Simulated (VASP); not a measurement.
# YZr (P-6m2) in VASP: notebook

Runs on YZr. Level: PBEsol. Tasks: single point.

All numbers are computed with VASP 6.6.1; they aren't measurements. Logs are shortened: lines on timing, memory, paths and dates and some standing lists are left out, and cuts for length are marked.

## Step 1: The cell of the first run

Symmetry: P-6m2, No. 187, hexagonal system. Conventional cell: a = 3.424 Å, b = 3.424 Å, c = 5.403 Å, α = 90.00°, β = 90.00°, γ = 120.00°. Within 4.4 Å of Y (site symmetry -6m2) lie 6 Zr at 3.35 Å and 6 Y at 3.42 Å. Within 4.4 Å of Zr (site symmetry -6m2) lie 6 Y at 3.35 Å and 6 Zr at 3.42 Å.

## Step 2: Single point, PBEsol

File INCAR:

```
SYSTEM = YZr
  PREC = Accurate
  ENCUT = 500
  EDIFF = 1E-6
  ISMEAR = -1
  SIGMA = 0.02
  LREAL = .FALSE.
  LASPH = .TRUE.
  NELM = 120
  ALGO = Normal
  ISIF = 2
  LWAVE = .FALSE.
  LCHARG = .FALSE.
  GGA = PS
  NBANDS = 18
  GGA_COMPAT = .FALSE.
```

File KPOINTS:

```
Automatic mesh
0
G
  3 3 2
  0 0 0
```

File POSCAR:

```
YZr
1.0
    3.4235830000      0.0000000000      0.0000000000
   -1.7117915000      2.9649098500      0.0000000000
    0.0000000000      0.0000000000      5.4025870000
Y Zr
1 1
Direct
    0.6666670000      0.3333330000      0.5000000000
    0.3333330000      0.6666670000      0.0000000000
```

Potentials or basis: VASP PAW PBE potentials, release 64 (Y_sv, Zr_sv).

Run with:

```bash
$ cat potpaw_PBE.64/Y_sv/POTCAR potpaw_PBE.64/Zr_sv/POTCAR > POTCAR
$ mpirun -np 1 vasp_std > vasp.out
```

OUTCAR:

```text
SYSTEM = YZr
   PREC = Accurate
   ENCUT = 500
   EDIFF = 1E-6
   ISMEAR = -1
   LREAL = .FALSE.
   LASPH = .TRUE.
   NELM = 120
   ISIF = 2
   GGA = PS

 ion  position               nearest neighbor table
   1  0.667  0.333  0.500-   2 3.35   2 3.35   2 3.35   2 3.35   2 3.35   2 3.35
   2  0.333  0.667  0.000-   1 3.35   1 3.35   1 3.35   1 3.35   1 3.35   1 3.35

  LATTYP: Found a hexagonal cell.
 ALAT       =     3.4235830000
 C/A-ratio  =     1.5780505394

  Lattice vectors:

 A1 = (   3.4235830000,   0.0000000000,   0.0000000000)
 A2 = (  -1.7117915000,   2.9649098500,   0.0000000000)
 A3 = (   0.0000000000,   0.0000000000,   5.4025870000)

Analysis of symmetry for initial positions (statically):
=====================================================================
 Subroutine PRICEL returns:
 Original cell was already a primitive cell.

 Routine SETGRP: Setting up the symmetry group for a
 hexagonal supercell.

 Subroutine GETGRP returns: Found 12 space group operations
 (whereof 12 operations were pure point group operations)
 out of a pool of 24 trial point group operations.

The static configuration has the point symmetry D_3h.

Analysis of symmetry for dynamics (positions and initial velocities):
=====================================================================
 Subroutine PRICEL returns:
 Original cell was already a primitive cell.

 Routine SETGRP: Setting up the symmetry group for a
 hexagonal supercell.

 Subroutine GETGRP returns: Found 12 space group operations
 (whereof 12 operations were pure point group operations)
 out of a pool of 24 trial point group operations.

The dynamic configuration has the point symmetry D_3h.

 Subroutine INISYM returns: Found 12 space group operations
 (whereof 12 operations are pure point group operations),
 and found     1 'primitive' translations

----------------------------------------------------------------------------------------

                                     Primitive cell

  volume of cell :      54.8396

  direct lattice vectors                    reciprocal lattice vectors
     3.423583000  0.000000000  0.000000000     0.292091648  0.168639192  0.000000000
    -1.711791500  2.964909850  0.000000000     0.000000000  0.337278383  0.000000000
     0.000000000  0.000000000  5.402587000     0.000000000  0.000000000  0.185096510

  length of vectors
     3.423583000  3.423583000  5.402587000     0.337278383  0.337278383  0.185096510

  position of ions in fractional coordinates (direct lattice)
     0.666667000  0.333333000  0.500000000
     0.333333000  0.666667000  0.000000000

  ion indices of the primitive-cell ions
   primitive index   ion index
                 1           1
                 2           2

----------------------------------------------------------------------------------------

 KPOINTS: Automatic mesh

Automatic generation of k-mesh.
 Grid dimensions read from file:
 generate k-points for:    3    3    2

 Generating k-lattice:

  Cartesian coordinates                     Fractional coordinates (reciprocal lattice)
     0.097363883  0.056213064  0.000000000     0.333333333  0.000000000  0.000000000
     0.000000000  0.112426128  0.000000000     0.000000000  0.333333333  0.000000000
     0.000000000  0.000000000  0.092548255     0.000000000  0.000000000  0.500000000

  Length of vectors
     0.112426128  0.112426128  0.092548255

  Shift w.r.t. Gamma in fractional coordinates (k-lattice)
     0.000000000  0.000000000  0.000000000

 Subroutine IBZKPT returns following result:
 ===========================================

 Found      6 irreducible k-points:

 Following reciprocal coordinates:
            Coordinates               Weight
  0.000000  0.000000  0.000000      1.000000
  0.333333 -0.000000  0.000000      6.000000
  0.333333  0.333333  0.000000      2.000000
  0.000000  0.000000  0.500000      1.000000
  0.333333 -0.000000  0.500000      6.000000
  0.333333  0.333333  0.500000      2.000000
   k-points           NKPTS =      6   k-points in BZ     NKDIM =      6   number of bands    NBANDS=     18
   number of dos      NEDOS =    301   number of ions     NIONS =      2
   total plane-waves  NPLWV =  31360
   dimension x,y,z NGX =    28 NGY =   28 NGZ =   40
   dimension x,y,z NGXF=    56 NGYF=   56 NGZF=   80
   ions per type =               1   1
   NGX,Y,Z   is equivalent  to a cutoff of  13.60, 13.60, 12.31 a.u.
   NGXF,Y,Z  is equivalent  to a cutoff of  27.19, 27.19, 24.62 a.u.
 SYSTEM =  YZr
   PREC   = accura    normal or accurate (medium, high low for compatibility)
   ISTART =      0    job   : 0-new  1-cont  2-samecut
   ICHARG =      2    charge: 1-file 2-atom 10-const
   ISPIN  =      1    spin polarized calculation?
   LNONCOLLINEAR =      F non collinear calculations
   LSORBIT =      F    spin-orbit coupling
   LASPH  =      T    aspherical Exc in radial PAW
   ENCUT  =  500.0 eV  36.75 Ry    6.06 a.u.   6.24  6.24  9.85*2*pi/ulx,y,z
   NELM   =    120;   NELMIN=  2; NELMDL= -5     # of ELM steps
   EDIFF  = 0.1E-05   stopping-criterion for ELM
   LREAL  =      F    real-space projection
   EDIFFG = 0.1E-04   stopping-criterion for IOM
   NSW    =      0    number of steps for IOM
   IBRION =     -1    ionic relax: 0-MD 1-quasi-New 2-CG
   NFREE  =      0    steps in history (QN), initial steepest desc. (CG)
   ISIF   =      2    stress and relaxation
   ISYM   =      2    0-nonsym 1-usesym 2-fastsym
   POTIM  = 0.5000    time-step for ionic-motion
   TEBEG  =    0.0;   TEEND  =   0.0 temperature during run
   PSTRESS=    0.0 pullay stress
   NELECT =      23.0000    total number of electrons
   NUPDOWN=      -1.0000    fix difference up-down
   EMIN   =  10.00;   EMAX   =-10.00  energy-range for DOS
   EFERMI =   0.00;   METHOD = LEGACY
   ISMEAR =    -1;   SIGMA  =   0.02  broadening in eV -4-tet -1-fermi 0-gaus
   EFERMI_NEDOS =   21; number of points for ismear=-14 and -15
   IALGO  =     38    algorithm
   IMIX   =      4    mixing-type and parameters
     AMIX     =   0.40;   BMIX     =  1.00
     AMIX_MAG =   1.60;   BMIX_MAG =  1.00
  volume/ion in A,a.u.               =      27.42       185.04
  Fermi-wavevector in a.u.,A,eV,Ry     =   1.225423  2.315714 20.431349  1.501662
  Thomas-Fermi vector in A             =   2.360462
   LORBIT       =      0    0 simple, 1 ext, 2 COOP (PROOUT), +10 PAW based schemes
   GGA     = PS    functional components
   LHFCALC =     F    Hartree Fock is set to
   AEXX    =    0.0000 exact exchange contribution
   IVDW    =     0    specifies the selected vdW correction
   LEPSILON=     F    determine dielectric tensor
   LRPA    =     F    only Hartree local field effects (RPA)
 non-spin polarized calculation
  energy-cutoff  :      500.00
  volume of cell :       54.84
 maximum number of plane-waves:      1412
 NGX is ok and might be reduce to    28
   NGX = 13   NGY = 13   NGZ = 19

 number of electron      22.9999999 magnetization

 Free energy of the ion-electron system (eV)
  ---------------------------------------------------
  ext. energy  EPLUGINS =         0.00000000
  ---------------------------------------------------
  free energy    TOTEN  =       -15.62893172 eV

  energy without entropy =      -15.61474501  energy(sigma->0) =      -15.62183836

 E-fermi :   5.3382     XC(G=0): -10.3667

 val. band max:        5.3043599315   @ k =   0.3333  -0.0000   0.0000
 cond. band min:       5.3530645334   @ k =   0.3333  -0.0000   0.5000
 fundamental gap:      0.0487046020
 Fermi energy:         5.3381696105

 k-point     1 :       0.0000    0.0000    0.0000
  band No.  band energies     occupation
      1     -43.3938      2.00000
      2     -36.7383      2.00000
      3     -21.4990      2.00000
      4     -21.2010      2.00000
      5     -21.2010      2.00000
      6     -16.7402      2.00000
      7     -16.4584      2.00000
      8     -16.4584      2.00000
      9       0.3503      2.00000
     10       3.0721      2.00000
     11       6.5499      0.00000
     12       6.5499      0.00000
     13       6.6486      0.00000
     14       7.0765      0.00000
     15       7.7412      0.00000
     16       7.7413      0.00000
     17       7.7641      0.00000
     18       7.7641      0.00000

 k-point     2 :       0.3333   -0.0000    0.0000
  band No.  band energies     occupation
      1     -43.3633      2.00000
      2     -36.6797      2.00000
      3     -21.4935      2.00000
      4     -21.4402      2.00000
      5     -21.2711      2.00000
      6     -16.9787      2.00000
      7     -16.6899      2.00000
      8     -16.5758      2.00000
      9       2.5164      2.00000
     10       4.0265      2.00000
     11       4.5433      2.00000
     12       5.3044      1.68858
     13       6.6943      0.00000
     14       6.7981      0.00000
     15       6.8808      0.00000
     16       8.6025      0.00000
     17       9.2153      0.00000
     18      10.1043      0.00000

 k-point     3 :       0.3333    0.3333    0.0000
  band No.  band energies     occupation
      1     -43.3480      2.00000
      2     -36.6501      2.00000
      3     -21.4735      2.00000
      4     -21.4722      2.00000
      5     -21.4108      2.00000
      6     -16.9437      2.00000
      7     -16.9283      2.00000
      8     -16.6637      2.00000
      9       4.1422      2.00000
     10       4.4751      2.00000
     11       4.5516      2.00000
     12       4.7535      2.00000
     13       5.9398      0.00000
     14       6.4940      0.00000
     15       7.6432      0.00000
     16       9.6760      0.00000
     17      10.1430      0.00000
     18      10.4506      0.00000

 k-point     4 :       0.0000    0.0000    0.5000
  band No.  band energies     occupation
      1     -43.3936      2.00000
      2     -36.7394      2.00000
      3     -21.4742      2.00000
      4     -21.2005      2.00000
      5     -21.2005      2.00000
      6     -16.7937      2.00000
      7     -16.4594      2.00000
      8     -16.4594      2.00000
      9       1.8606      2.00000
     10       2.0262      2.00000
     11       5.6786      0.00000
     12       6.3938      0.00000
     13       6.3938      0.00000
     14       6.4446      0.00000
     15       6.9155      0.00000
     16       6.9155      0.00000
     17       9.2488      0.00000
     18       9.2488      0.00000

 k-point     5 :       0.3333   -0.0000    0.5000
  band No.  band energies     occupation
      1     -43.3632      2.00000
      2     -36.6800      2.00000
      3     -21.4988      2.00000
      4     -21.4384      2.00000
      5     -21.2700      2.00000
      6     -16.9662      2.00000
      7     -16.6952      2.00000
      8     -16.5788      2.00000
      9       3.1627      2.00000
     10       3.3139      2.00000
     11       4.9945      2.00000
     12       5.3531      0.64393
     13       6.1429      0.00000
     14       6.8139      0.00000
     15       7.4482      0.00000
     16       8.0573      0.00000
     17       9.7115      0.00000
     18      10.1739      0.00000

 k-point     6 :       0.3333    0.3333    0.5000
  band No.  band energies     occupation
      1     -43.3480      2.00000
      2     -36.6499      2.00000
      3     -21.4819      2.00000
      4     -21.4701      2.00000
      5     -21.4200      2.00000
      6     -16.9347      2.00000
      7     -16.9240      2.00000
      8     -16.6466      2.00000
      9       4.5882      2.00000
     10       4.6379      2.00000
     11       4.6676      2.00000
     12       4.7730      2.00000
     13       5.4721      0.00247
     14       5.9957      0.00000
     15       7.9195      0.00000
     16       7.9652      0.00000
     17       9.4912      0.00000
     18      10.5574      0.00000

------------------------ aborting loop because EDIFF is reached ----------------------------------------

  FORCE on cell =-STRESS in cart. coord.  units (eV):
  Direction    XX          YY          ZZ          XY          YZ          ZX
  --------------------------------------------------------------------------------------
  -------------------------------------------------------------------------------------
  Total       -1.3600267     -1.3600267     -1.7309018      0.0000000      0.0000000      0.0000000
  in kB      -39.7341478    -39.7341478    -50.5695274      0.0000000      0.0000000      0.0000000
  external PRESSURE =     -43.3459410 kB  Pullay stress =       0.0000000 kB

 VOLUME and BASIS-vectors are now :
 -----------------------------------------------------------------------------
  energy-cutoff  :      500.00
  volume of cell :       54.84
      direct lattice vectors                 reciprocal lattice vectors
     3.423583000  0.000000000  0.000000000     0.292091648  0.168639192  0.000000000
    -1.711791500  2.964909850  0.000000000     0.000000000  0.337278383  0.000000000
     0.000000000  0.000000000  5.402587000     0.000000000  0.000000000  0.185096510

 POSITION                                       TOTAL-FORCE (eV/Angst)
 -----------------------------------------------------------------------------------
      1.71179      0.98830      2.70129         0.000000      0.000000      0.000000
     -0.00000      1.97661      0.00000        -0.000000      0.000000      0.000000
 -----------------------------------------------------------------------------------
    total drift:                                0.001940     -0.001120      0.000000

  FREE ENERGIE OF THE ION-ELECTRON SYSTEM (eV)
  ---------------------------------------------------
  free  energy   TOTEN  =       -15.6289317210 eV

  energy  without entropy=      -15.6147450058  energy(sigma->0) =      -15.62183836
```

It took 24 s on 1 thread of Intel Xeon 8259CL, shared host; peak memory 0.19 GiB.

What came out:

| Quantity | Value |
| --- | --- |
| Free energy | -15.6289 eV |
| Pressure | -4.3 GPa |
| Band gap on the k mesh | zero (an odd number of electrons rules out a gap without spin polarisation) |

Caveat: the k points lie up to 0.71 Å⁻¹ apart, too coarse for converged energies and pressures of a metal; the PAW data sets were made with another functional, which shifts forces and pressure a little.

## Step 3: Single point, PBEsol

INCAR is that of step 2.

File KPOINTS:

```
Automatic mesh
0
G
  4 4 2
  0 0 0
```

POSCAR is that of step 2.

Potentials or basis: VASP PAW PBE potentials, release 64 (Y_sv, Zr_sv).

Run with:

```bash
$ cat potpaw_PBE.64/Y_sv/POTCAR potpaw_PBE.64/Zr_sv/POTCAR > POTCAR
$ mpirun -np 1 vasp_std > vasp.out
```

Wall time 38 s (1 thread of Intel Xeon 8259CL, shared host); peak memory 0.19 GiB.

Results (log left out):

* Free energy: -15.5087 eV
* Pressure: -2.7 GPa
* Band gap on the k mesh: zero (an odd number of electrons rules out a gap without spin polarisation)

Stress tensor (GPa, compression positive):
```
-3.26  0.00  0.00
 0.00 -3.26  0.00
 0.00  0.00 -1.62
```

Levels at points of the mesh, in eV from the Fermi level:
```csv
k point,band 9,band 10,band 11,band 12,band 13,band 14
"(0.00, 0.00, 0.00)",-5.07,-2.33,1.19,1.19,1.20,1.64
"(0.50, 0.00, 0.00)",-1.97,-1.74,-1.36,-0.04,1.01,1.23
"(0.00, 0.00, 0.50)",-3.52,-3.43,0.24,1.01,1.03,1.03
"(0.50, 0.00, 0.50)",-2.18,-2.09,-0.50,-0.21,1.38,1.89
```

Caveat: the k points lie up to 0.58 Å⁻¹ apart, too coarse for converged energies and pressures of a metal; the PAW data sets were made with another functional, which shifts forces and pressure a little.
